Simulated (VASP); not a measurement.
# YSe (I4/mmm) in VASP: notebook

The runs below take YSe through single point, with PBEsol.

All numbers are computed with VASP 6.6.1; they aren't measurements. Logs are shortened: lines on timing, memory, paths and dates and some standing lists are left out, and cuts for length are marked.

## Step 1: The cell of the first run

It takes space group I4/mmm (No. 139, tetragonal). The conventional cell has a = 4.391 Å, b = 4.391 Å, c = 5.520 Å, α = 90.00°, β = 90.00°, γ = 90.00°. Y (site symmetry 4/mmm) has 6 Se at 2.76 to 3.10 Å within 3.6 Å. Se (site symmetry 4/mmm) has 6 Y at 2.76 to 3.10 Å within 3.6 Å.

## Step 2: Single point, PBEsol (strain +0.080 along x and y, -0.040 along z)

The input, INCAR:

```
SYSTEM = YSe
  ALGO = Normal
  EDIFF = 1E-7
  ENCUT = 520
  GGA = PS
  ISIF = 2
  ISMEAR = 0
  LASPH = .TRUE.
  LCHARG = .FALSE.
  LREAL = .FALSE.
  LWAVE = .FALSE.
  NBANDS = 16
  NELM = 80
  PREC = Accurate
  SIGMA = 0.15
```

The input, KPOINTS:

```
k-points
0
G
  14 14 14
  0 0 0
```

The input, POSCAR:

```
YSe
1.0
    0.0000000000      3.1050000000      2.7600000000
    3.1050000000      0.0000000000      2.7600000000
    3.1050000000      3.1050000000      0.0000000000
Y Se
1 1
Direct
    0.0000000000      0.0000000000      0.0000000000
    0.5000000000      0.5000000000      0.5000000000
```

Potentials or basis: VASP PAW PBE potentials, release 64 (Y_sv, Se).

Run with:

```console
$ cat potpaw_PBE.64/Y_sv/POTCAR potpaw_PBE.64/Se/POTCAR > POTCAR
$ mpirun -np 1 vasp_std > vasp.out
```

OUTCAR:

```text
SYSTEM = YSe
   EDIFF = 1E-7
   ENCUT = 520
   GGA = PS
   ISIF = 2
   ISMEAR = 0
   LASPH = .TRUE.
   LREAL = .FALSE.
   NELM = 80
   PREC = Accurate

 ion  position               nearest neighbor table
   1  0.000  0.000  0.000-   2 2.76   2 2.76   2 3.10   2 3.10   2 3.10   2 3.10
   2  0.500  0.500  0.500-   1 2.76   1 2.76   1 3.10   1 3.10   1 3.10   1 3.10

  LATTYP: Found a body centered tetragonal cell.
 ALAT       =     4.3911331112
 C/A-ratio  =     1.2570787221

  Lattice vectors:

 A1 = (   0.0000000000,  -3.1050000000,  -2.7600000000)
 A2 = (   0.0000000000,   3.1050000000,  -2.7600000000)
 A3 = (   3.1050000000,   0.0000000000,   2.7600000000)

Analysis of symmetry for initial positions (statically):
=====================================================================
 Subroutine PRICEL returns:
 Original cell was already a primitive cell.

 Routine SETGRP: Setting up the symmetry group for a
 body centered tetragonal supercell.

 Subroutine GETGRP returns: Found 16 space group operations
 (whereof 16 operations were pure point group operations)
 out of a pool of 16 trial point group operations.

The static configuration has the point symmetry D_4h.

Analysis of symmetry for dynamics (positions and initial velocities):
=====================================================================
 Subroutine PRICEL returns:
 Original cell was already a primitive cell.

 Routine SETGRP: Setting up the symmetry group for a
 body centered tetragonal supercell.

 Subroutine GETGRP returns: Found 16 space group operations
 (whereof 16 operations were pure point group operations)
 out of a pool of 16 trial point group operations.

The dynamic configuration has the point symmetry D_4h.

 Subroutine INISYM returns: Found 16 space group operations
 (whereof 16 operations are pure point group operations),
 and found     1 'primitive' translations

----------------------------------------------------------------------------------------

                                     Primitive cell

  volume of cell :      53.2185

  direct lattice vectors                    reciprocal lattice vectors
     0.000000000  3.105000000  2.760000000    -0.161030596  0.161030596  0.181159420
     3.105000000  0.000000000  2.760000000     0.161030596 -0.161030596  0.181159420
     3.105000000  3.105000000  0.000000000     0.161030596  0.161030596 -0.181159420

  length of vectors
     4.154350130  4.154350130  4.391133111     0.290999040  0.290999040  0.290999040

  position of ions in fractional coordinates (direct lattice)
     0.000000000  0.000000000  0.000000000
     0.500000000  0.500000000  0.500000000

  ion indices of the primitive-cell ions
   primitive index   ion index
                 1           1
                 2           2

----------------------------------------------------------------------------------------

 KPOINTS: k-points

Automatic generation of k-mesh.
 Grid dimensions read from file:
 generate k-points for:   14   14   14

 Generating k-lattice:

  Cartesian coordinates                     Fractional coordinates (reciprocal lattice)
    -0.011502185  0.011502185  0.012939959     0.071428571 -0.000000000  0.000000000
     0.011502185 -0.011502185  0.012939959    -0.000000000  0.071428571  0.000000000
     0.011502185  0.011502185 -0.012939959     0.000000000  0.000000000  0.071428571

  Length of vectors
     0.020785646  0.020785646  0.020785646

  Shift w.r.t. Gamma in fractional coordinates (k-lattice)
     0.000000000  0.000000000  0.000000000

 Subroutine IBZKPT returns following result:
 ===========================================

 Found    244 irreducible k-points:

 Following reciprocal coordinates:
            Coordinates               Weight
  0.000000  0.000000  0.000000      1.000000
  0.071429  0.000000  0.000000      8.000000
  0.142857  0.000000  0.000000      8.000000
  0.214286  0.000000  0.000000      8.000000
  0.285714 -0.000000  0.000000      8.000000
  0.357143  0.000000  0.000000      8.000000
[... 16 lines left out ...]
  0.214286  0.142857  0.000000      8.000000
  0.285714  0.142857  0.000000      8.000000
 [... further k-points ...]
   k-points           NKPTS =    244   k-points in BZ     NKDIM =    244   number of bands    NBANDS=     16
   number of dos      NEDOS =    301   number of ions     NIONS =      2
   total plane-waves  NPLWV =  36864
   dimension x,y,z NGX =    32 NGY =   32 NGZ =   36
   dimension x,y,z NGXF=    64 NGYF=   64 NGZF=   72
   ions per type =               1   1
   NGX,Y,Z   is equivalent  to a cutoff of  12.81, 12.81, 13.63 a.u.
   NGXF,Y,Z  is equivalent  to a cutoff of  25.61, 25.61, 27.26 a.u.
 SYSTEM =  YSe
   PREC   = accura    normal or accurate (medium, high low for compatibility)
   ISTART =      0    job   : 0-new  1-cont  2-samecut
   ICHARG =      2    charge: 1-file 2-atom 10-const
   ISPIN  =      1    spin polarized calculation?
   LNONCOLLINEAR =      F non collinear calculations
   LSORBIT =      F    spin-orbit coupling
   LASPH  =      T    aspherical Exc in radial PAW
   ENCUT  =  520.0 eV  38.22 Ry    6.18 a.u.   7.72  7.72  8.16*2*pi/ulx,y,z
   NELM   =     80;   NELMIN=  2; NELMDL= -5     # of ELM steps
   EDIFF  = 0.1E-06   stopping-criterion for ELM
   LREAL  =      F    real-space projection
   EDIFFG = 0.1E-05   stopping-criterion for IOM
   NSW    =      0    number of steps for IOM
   IBRION =     -1    ionic relax: 0-MD 1-quasi-New 2-CG
   NFREE  =      0    steps in history (QN), initial steepest desc. (CG)
   ISIF   =      2    stress and relaxation
   ISYM   =      2    0-nonsym 1-usesym 2-fastsym
   POTIM  = 0.5000    time-step for ionic-motion
   TEBEG  =    0.0;   TEEND  =   0.0 temperature during run
   PSTRESS=    0.0 pullay stress
   NELECT =      17.0000    total number of electrons
   NUPDOWN=      -1.0000    fix difference up-down
   EMIN   =  10.00;   EMAX   =-10.00  energy-range for DOS
   EFERMI =   0.00;   METHOD = LEGACY
   ISMEAR =     0;   SIGMA  =   0.15  broadening in eV -4-tet -1-fermi 0-gaus
   EFERMI_NEDOS =   21; number of points for ismear=-14 and -15
   IALGO  =     38    algorithm
   IMIX   =      4    mixing-type and parameters
     AMIX     =   0.40;   BMIX     =  1.00
     AMIX_MAG =   1.60;   BMIX_MAG =  1.00
  volume/ion in A,a.u.               =      26.61       179.57
  Fermi-wavevector in a.u.,A,eV,Ry     =   1.119104  2.114800 17.039846  1.252393
  Thomas-Fermi vector in A             =   2.255740
   LORBIT       =      0    0 simple, 1 ext, 2 COOP (PROOUT), +10 PAW based schemes
   GGA     = PS    functional components
   LHFCALC =     F    Hartree Fock is set to
   AEXX    =    0.0000 exact exchange contribution
   IVDW    =     0    specifies the selected vdW correction
   LEPSILON=     F    determine dielectric tensor
   LRPA    =     F    only Hartree local field effects (RPA)
 non-spin polarized calculation
 Gauss-broadening in eV      SIGMA  =   0.15
  energy-cutoff  :      520.00
  volume of cell :       53.22
 maximum number of plane-waves:      1456
   NGX = 15   NGY = 15   NGZ = 17

 number of electron      17.0000000 magnetization

 Free energy of the ion-electron system (eV)
  ---------------------------------------------------
  ext. energy  EPLUGINS =         0.00000000
  ---------------------------------------------------
  free energy    TOTEN  =       -13.99608039 eV

  energy without entropy =      -13.98157641  energy(sigma->0) =      -13.98882840

 E-fermi :   5.0155     XC(G=0):  -9.8051

 val. band max:        5.0138723464   @ k =  -0.2143   0.5000   0.2857
 cond. band min:       5.0211244912   @ k =   0.4286   0.0714   0.2143
 fundamental gap:      0.0072521448
 Fermi energy:         5.0155449737

 k-point     1 :       0.0000    0.0000    0.0000
  band No.  band energies     occupation
      1     -38.8436      2.00000
      2     -18.8203      2.00000
      3     -18.8199      2.00000
      4     -18.8199      2.00000
      5      -9.7504      2.00000
      6       1.9915      2.00000
[... 8 lines left out ...]
     15      11.1463      0.00000
     16      15.1067      0.00000

 k-point     2 :       0.0714    0.0000    0.0000
  band No.  band energies     occupation
      1     -38.8431      2.00000
      2     -18.8292      2.00000
      3     -18.8213      2.00000
      4     -18.8201      2.00000
      5      -9.7130      2.00000
      6       1.6900      2.00000
[... 8 lines left out ...]
     15      11.3173      0.00000
     16      14.5929      0.00000

 k-point     3 :       0.1429    0.0000    0.0000
  band No.  band energies     occupation
      1     -38.8419      2.00000
      2     -18.8545      2.00000
      3     -18.8250      2.00000
      4     -18.8199      2.00000
      5      -9.6067      2.00000
      6       1.0105      2.00000
[... 8 lines left out ...]
     15      11.6988      0.00000
     16      13.7116      0.00000

 k-point     4 :       0.2143    0.0000    0.0000
  band No.  band energies     occupation
      1     -38.8402      2.00000
      2     -18.8906      2.00000
      3     -18.8304      2.00000
      4     -18.8197      2.00000
      5      -9.4480      2.00000
      6       0.2704      2.00000
[... 8 lines left out ...]
     15      11.6569      0.00000
     16      13.2524      0.00000
[... 324 lines left out ...]
 k-point    22 :       0.1429    0.1429    0.0000
  band No.  band energies     occupation
      1     -38.8408      2.00000
      2     -18.8629      2.00000
      3     -18.8326      2.00000
      4     -18.8326      2.00000
      5      -9.4796      2.00000
      6       0.5034      2.00000
[... 8 lines left out ...]
     15      12.0532      0.00000
     16      13.7117      0.00000

 k-point    23 :       0.2143    0.1429    0.0000
  band No.  band energies     occupation
      1     -38.8393      2.00000
      2     -18.8886      2.00000
      3     -18.8391      2.00000
      4     -18.8351      2.00000
      5      -9.3513      2.00000
      6       0.0126      2.00000
[... 8 lines left out ...]
     15      12.2564      0.00000
     16      13.0332      0.00000

 k-point    24 :       0.2857    0.1429    0.0000
  band No.  band energies     occupation
      1     -38.8375      2.00000
      2     -18.9216      2.00000
      3     -18.8457      2.00000
      4     -18.8347      2.00000
      5      -9.2087      2.00000
      6      -0.4362      2.00000
[... 8 lines left out ...]
     15      12.1388      0.00000
     16      12.2678      0.00000

 [... further k-points ...]
[... 5 lines left out ...]
  --------------------------------------------------------------------------------------
  -------------------------------------------------------------------------------------
  Total       -3.6678472     -3.6678472      1.0082937      0.0000000      0.0000000      0.0000000
  in kB     -110.4229971   -110.4229971     30.3553566      0.0000000      0.0000000      0.0000000
  external PRESSURE =     -63.4968792 kB  Pullay stress =       0.0000000 kB

 VOLUME and BASIS-vectors are now :
 -----------------------------------------------------------------------------
  energy-cutoff  :      520.00
  volume of cell :       53.22
      direct lattice vectors                 reciprocal lattice vectors
     0.000000000  3.105000000  2.760000000    -0.161030596  0.161030596  0.181159420
     3.105000000  0.000000000  2.760000000     0.161030596 -0.161030596  0.181159420
     3.105000000  3.105000000  0.000000000     0.161030596  0.161030596 -0.181159420

 POSITION                                       TOTAL-FORCE (eV/Angst)
 -----------------------------------------------------------------------------------
      0.00000      0.00000      0.00000         0.000000      0.000000      0.000000
      3.10500      3.10500      2.76000         0.000000      0.000000      0.000000
 -----------------------------------------------------------------------------------
    total drift:                                0.000000     -0.000000     -0.000000

  FREE ENERGIE OF THE ION-ELECTRON SYSTEM (eV)
  ---------------------------------------------------
  free  energy   TOTEN  =       -13.9960803921 eV

  energy  without entropy=      -13.9815764121  energy(sigma->0) =      -13.98882840
```

It took 2.9 min on 1 thread of Intel Xeon Platinum 8259CL at 2.50GHz (Skylake/Cascade Lake), shared host; peak memory 0.38 GiB.

What came out:

```yaml
Free_energy: -13.9961 eV
Pressure: -6.3 GPa
Band_gap_on_the_k_mesh: zero (an odd number of electrons rules out a gap without spin polarisation)
```

Caveat: the cell differs from its parent crystal (strain +0.080 along x and y, -0.040 along z); the cell stands under tension; the PAW data sets were made with another functional, which shifts forces and pressure a little.

## Step 3: Single point, PBEsol (strain +0.080 along x and y, +0.000 along z)

The input, INCAR:

```
SYSTEM = YSe
PREC     = Accurate       ! precision mode
ENCUT    = 520            ! plane-wave cutoff, eV
EDIFF    = 1E-6           ! SCF threshold, eV
ISMEAR   = 0              ! smearing method
SIGMA    = 0.15           ! smearing width, eV
LREAL    = .FALSE.        ! projectors in reciprocal space
LASPH    = .TRUE.         ! aspherical terms in the spheres
NELM     = 100            ! most SCF steps
ALGO     = Normal         ! electronic algorithm
ISIF     = 2              ! what is computed and relaxed
LWAVE    = .FALSE.        ! write WAVECAR
LCHARG   = .FALSE.        ! write CHGCAR
GGA      = PS             ! functional
NBANDS   = 16             ! bands
```

The input, KPOINTS:

```
Automatic mesh
0
G
  14 14 14
  0 0 0
```

The input, POSCAR:

```
YSe
1.0
    0.0000000000      3.1050000000      2.8750000000
    3.1050000000      0.0000000000      2.8750000000
    3.1050000000      3.1050000000      0.0000000000
Y Se
1 1
Direct
    0.0000000000      0.0000000000      0.0000000000
    0.5000000000      0.5000000000      0.5000000000
```

Potentials or basis: VASP PAW PBE potentials, release 64 (Y_sv, Se).

Run with:

```console
$ cat potpaw_PBE.64/Y_sv/POTCAR potpaw_PBE.64/Se/POTCAR > POTCAR
$ mpirun -np 1 vasp_std > vasp.out
```

Run time: 2.7 min. Hardware: 1 thread of Intel Xeon Platinum 8259CL at 2.50GHz (Skylake/Cascade Lake), shared host; peak memory 0.39 GiB.

The run converged. Its results:

```yaml
Free_energy: -13.9749 eV
Pressure: -9.5 GPa
Band_gap_on_the_k_mesh: zero (an odd number of electrons rules out a gap without spin polarisation)
```

Stress tensor (GPa, compression positive):
```
-11.56   0.00   0.00
  0.00 -11.56   0.00
  0.00   0.00  -5.38
```

Levels at points of the mesh, in eV from the Fermi level:
```
           k point  band 6  band 7  band 8  band 9  band 10  band 11  band 12  band 13
(0.00, 0.00, 0.00)   -3.01   -3.01   -2.96   -0.55    -0.27    -0.27     0.26     0.34
(0.50, 0.00, 0.00)   -6.25   -4.49   -4.44    1.36     1.71     1.95     1.99     4.15
(0.50, 0.50, 0.00)   -4.97   -3.94   -3.94   -1.72     1.52     1.55     2.49     2.49
(0.50, 0.00, 0.50)   -5.25   -3.73   -3.64   -1.70     1.07     1.89     2.37     2.51
```

Caveat: the cell differs from its parent crystal (strain +0.080 along x and y, +0.000 along z); the cell stands under tension; the PAW data sets were made with another functional, which shifts forces and pressure a little.
